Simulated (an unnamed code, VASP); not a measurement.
# BP in two plane-wave programs, part 3 of 3

One calculation is typed for both programs; each brings its own data sets. How far apart do they land? The cell is taken from a series of runs on this material, whose earlier steps may have relaxed, scaled, displaced or heated it; both programs get it as it stands.

VASP 6.6.1 and the unnamed code.

So far: The starting structure; the unnamed code: zone-centre phonons, PBE, pair 1; VASP: zone-centre phonons, PBE, pair 1; Differences.

**5. VASP: zone-centre phonons, PBE, pair 2**

Level of this step: PBE; plane waves and PAW (B, P) (VASP).

Second derivatives magnify differences that forces hide, and they need a tight electronic threshold. The cell compared in this pair holds 24.26 Å³, against 23.89 Å³ for the pair before.

Contents of INCAR:

```
SYSTEM = BP
PREC = Accurate
ENCUT = 500
EDIFF = 1E-08
NELM = 120
ISMEAR = 0
SIGMA = 0.01
LREAL = .FALSE.
ALGO = Normal
GGA = PE
NBANDS = 10
LORBIT = 11
LWAVE = .FALSE.
LCHARG = .FALSE.
ISIF = 2
IBRION = 8
LEPSILON = .TRUE.
LASPH = .TRUE.
GGA_COMPAT = .FALSE.
EFERMI = MIDGAP
KPAR = 2
```

Contents of POSCAR:

```
BP
1.0
    0.0000000000      2.3195875765      2.2545786586
    2.3195875765      0.0000000000      2.2545786586
    2.3195875765      2.3195875765      0.0000000000
B P
1 1
Direct
    0.0000000000      0.0000000000      0.0000000000
    0.7500000000      0.7500000000      0.7500000000
```

Contents of KPOINTS:

```
Automatic mesh
0
Gamma
12 12 12
0 0 0
```

The projector-augmented-wave data sets are B and P (PBE family, release 64).

Run with:

```bash
$ mpirun -np 2 vasp_std
```

Numbers of over 12 decimals in the logs are rounded to 6 here.

What it wrote:

```text
[... set-up lines as in an earlier step ...]
 entering main loop
       N       E                     dE             d eps       ncg     rms          rms(c)
DAV:   1     0.835171462364E+01    0.83517E+01   -0.39105E+03  3268   0.697E+02
DAV:   2    -0.130198967973E+02   -0.21372E+02   -0.20302E+02  4668   0.108E+02
DAV:   3    -0.135351802077E+02   -0.51528E+00   -0.51425E+00  3970   0.156E+01
DAV:   4    -0.135372608234E+02   -0.20806E-02   -0.20803E-02  4094   0.112E+00
[...]
DAV:  14    -0.129087492590E+02   -0.77564E-07   -0.33086E-08  3688   0.112E-03    0.203E-04
DAV:  15    -0.129087492322E+02    0.26808E-07   -0.26831E-09  1934   0.346E-04    0.607E-04
DAV:  16    -0.129087492348E+02   -0.26632E-08   -0.63205E-10  1816   0.137E-04
   1 F= -.12908749E+02 E0= -.12908749E+02  d E =0.000000E+00
 Linear response reoptimize wavefunctions to high precision
DAV:   1    -0.129087492342E+02    0.63028E-09   -0.42095E-11  2056   0.422E-05
DAV:   2    -0.129087492342E+02    0.15007E-10   -0.21801E-12  1758   0.118E-05
 Linear response G [H, r] |phi>, progress :
  Direction:   1
[...]
RMM:  11    -0.412534333880E-01    0.33864E-08    0.53052E-09 16011   0.675E-06    0.282E-07
 first order change of Fermi-energy   0.21466E-04
 force on displaced ion       2 direction 1 : -17.538   0.000   0.000
 Born effective charge ion    2 direction 1 :   0.358   0.000   0.000
 Linear response progress:
  Degree of freedom:   4/  4
       N       E                     dE             d eps       ncg     rms          rms(c)
RMM:   1    -0.432236821433E-01   -0.43224E-01    0.56547E-03 12989   0.141E+00
RMM:   2    -0.406774372081E-01    0.25462E-02   -0.85068E-04  8693   0.218E-01    0.139E-01
RMM:   3    -0.406563864274E-01    0.21051E-04   -0.17790E-05  9208   0.358E-02    0.800E-02
RMM:   4    -0.408645580308E-01   -0.20817E-03   -0.18954E-05  9102   0.366E-02    0.816E-03
[...]
RMM:   9    -0.408263981521E-01    0.15558E-07    0.18037E-08  9689   0.392E-05    0.121E-05
RMM:  10    -0.408264162730E-01   -0.18121E-07    0.98078E-09 10126   0.103E-05    0.595E-06
RMM:  11    -0.408264158665E-01    0.40644E-09    0.86270E-09  8978   0.564E-06    0.329E-07
 first order change of Fermi-energy   0.38621E-03
 force on displaced ion       2 direction 3 :   0.000   0.000 -17.743
 Born effective charge ion    2 direction 3 :   0.000   0.000   0.396
 Born effective charges drift removed
 Linear response finished
```

Parts of OUTCAR (step 5):

```text
  Total       -1.1022023     -1.1022023     -0.0269914      0.0000000      0.0000000      0.0000000
  in kB      -72.7871933    -72.7871933     -1.7824578      0.0000000      0.0000000      0.0000000
  external PRESSURE =     -49.1189482 kB  Pullay stress =       0.0000000 kB

 POSITION                                       TOTAL-FORCE (eV/Angst)
 -----------------------------------------------------------------------------------
      0.00000      0.00000      0.00000         0.000000      0.000000      0.000000
      3.47938      3.47938      3.38187        -0.000000     -0.000000     -0.000000
 -----------------------------------------------------------------------------------
    total drift:                               -0.000000     -0.000000      0.000000

 MACROSCOPIC STATIC DIELECTRIC TENSOR (including local field effects in DFT)
 ------------------------------------------------------
           9.397692     0.000000     0.000000
          -0.000000     9.397692     0.000000
           0.000000     0.000000     8.957230
 ------------------------------------------------------

 MACROSCOPIC STATIC DIELECTRIC TENSOR IONIC CONTRIBUTION
 ------------------------------------------------------
           0.054827    -0.000000     0.000000
          -0.000000     0.054827     0.000000
           0.000000     0.000000     0.066627
 ------------------------------------------------------

[... 1 part as in an earlier step ...]

[... 1 further part left out ...]
```

**6. The unnamed code: zone-centre phonons, PBE, pair 2**

The same cell, functional and mesh now go to the unnamed code, which takes its cutoff from its data sets.

The cell is taken from a series of runs on this material, whose earlier steps may have relaxed, scaled, displaced or heated it; both programs get it as it stands.

Contents of input.yaml:

```yaml
crystal:
  lattice:
    - [0.0, 2.3195875765, 2.2545786586]
    - [2.3195875765, 0.0, 2.2545786586]
    - [2.3195875765, 2.3195875765, 0.0]
  atoms:
    - { symbol: B, position: [0.0, 0.0, 0.0] }
    - { symbol: P, position: [0.75, 0.75, 0.75] }
kpoints:
  mp_grid: { grid: [12, 12, 12] }
hamiltonian:
  xc: pbe
  pseudopotentials: { kind: paw, paw: { folder: soft_1 } }
scf:
  occupations: { method: fixed }
output:
  eigenvalues: true
phonons:
  method: dfpt
  dielectric: true
  rigid_motions: translations
```

Run with:

```bash
$ dft run input.yaml --threads 4 --pin off --max-ram 10240MiB --backend cpu --events-out ev --progress --plain --runs-dir out
```

What it wrote:

```text
[...]
Crystal: 2 atoms, lattice volume = 24.261 Å³
Basis set: ecut = 420 eV, 499 PW (Γ), exchange–correlation on 48×48×48 points (8 copies of the dense FFT grid, shifted against one another)
Bands: 8, of which v1, the nominal top of the filled ones, is band 4 counted from 1 (3 counted from 0)
Symmetry: 8 space group operations
k-points: 868 of 1728 (irreducible under 1 space group operation, time reversal used)
[...]
optical modes at Γ + LO–TO along q̂ = [1.0000, 0.0000, 0.0000]:
      ω (cm⁻¹)  modes    IR ((D/Å)²/amu)
[...]
optical modes at Γ + LO–TO along q̂ = [0.0000, 1.0000, 0.0000]:
      ω (cm⁻¹)  modes    IR ((D/Å)²/amu)
[...]
775.14      1             0.4119
        777.02      1             0.4980
  optical modes at Γ + LO–TO along q̂ = [0.0000, 0.0000, 1.0000]:
      ω (cm⁻¹)  modes    IR ((D/Å)²/amu)
        772.64      2             0.8238
        780.17      1             0.4980
[key lines of the parts left out:]
SCF converged after 8 iterations
Free energy (F): -912.426834 eV
Fermi energy:    8.914148 eV
```

The job ended after 31 s (4 threads of Arm Neoverse V2, shared host; peak memory 1 GiB).

**7. Comparison**

The two programs side by side:

| quantity | unnamed code | VASP | difference |
| --- | --- | --- | --- |
| ε∞ xx | 9.34 | 9.40 | -0.58 % |
| ε∞ yy | 9.34 | 9.40 | -0.58 % |
| ε∞ zz | 8.90 | 8.96 | -0.59 % |
| Born charge of B1 (mean of the diagonal) (e) | -0.39 | -0.37 | -0.02 |
| Born charge of P2 (mean of the diagonal) (e) | 0.39 | 0.37 | +0.02 |
| optical mode 1 to 2 (cm⁻¹) | 772.6 | 771.5 | +0.15 % |
| optical mode 3 (cm⁻¹) | 777.0 | 776.0 | +0.14 % |

Modes are paired by rising frequency, not by their patterns, so a pair may set unlike modes beside each other; they are those without the splitting of longitudinal modes.

**8. Results**

```json
{
  "r.m.s. difference of the optical zone-centre modes, each program's sorted by frequency (zone-centre phonons, PBE, pair 1)": "1.2 cm⁻¹",
  "difference in ε∞ zz (zone-centre phonons, PBE, pair 1)": "-0.6 %",
  "r.m.s. difference of the optical zone-centre modes, each program's sorted by frequency (zone-centre phonons, PBE, pair 2)": "1.1 cm⁻¹",
  "difference in ε∞ zz (zone-centre phonons, PBE, pair 2)": "-0.6 %"
}
```

The r.m.s. difference of the optical zone-centre modes, each program's sorted by frequency is 1.2 cm⁻¹ (zone-centre phonons, PBE, pair 1). Among the rows given in per cent, the largest difference of the zone-centre phonons, PBE, pair 1 pair is in ε∞ zz, -0.6 %. Among the rows given in per cent, the largest difference of the zone-centre phonons, PBE, pair 2 pair is in ε∞ zz, -0.6 %. Such differences can come from data sets, numerical settings and the points named under the comparisons, not from the functional's error against experiment.

[Lines on the potential files, build, host, timing and source positions are cut from VASP's logs without a mark.]

[Logs are printed without paths, hosts, clocks, repeated set-up lines and the standing remarks that a program may print on its own settings, such as how far it seeks lower states.]

[Hosts, paths, dates, database ids (printed as entryN), source tags and the programs' standing remarks are cut or masked in the printed files.]

[VASP runs that did not converge can be left out without a line of their own.]
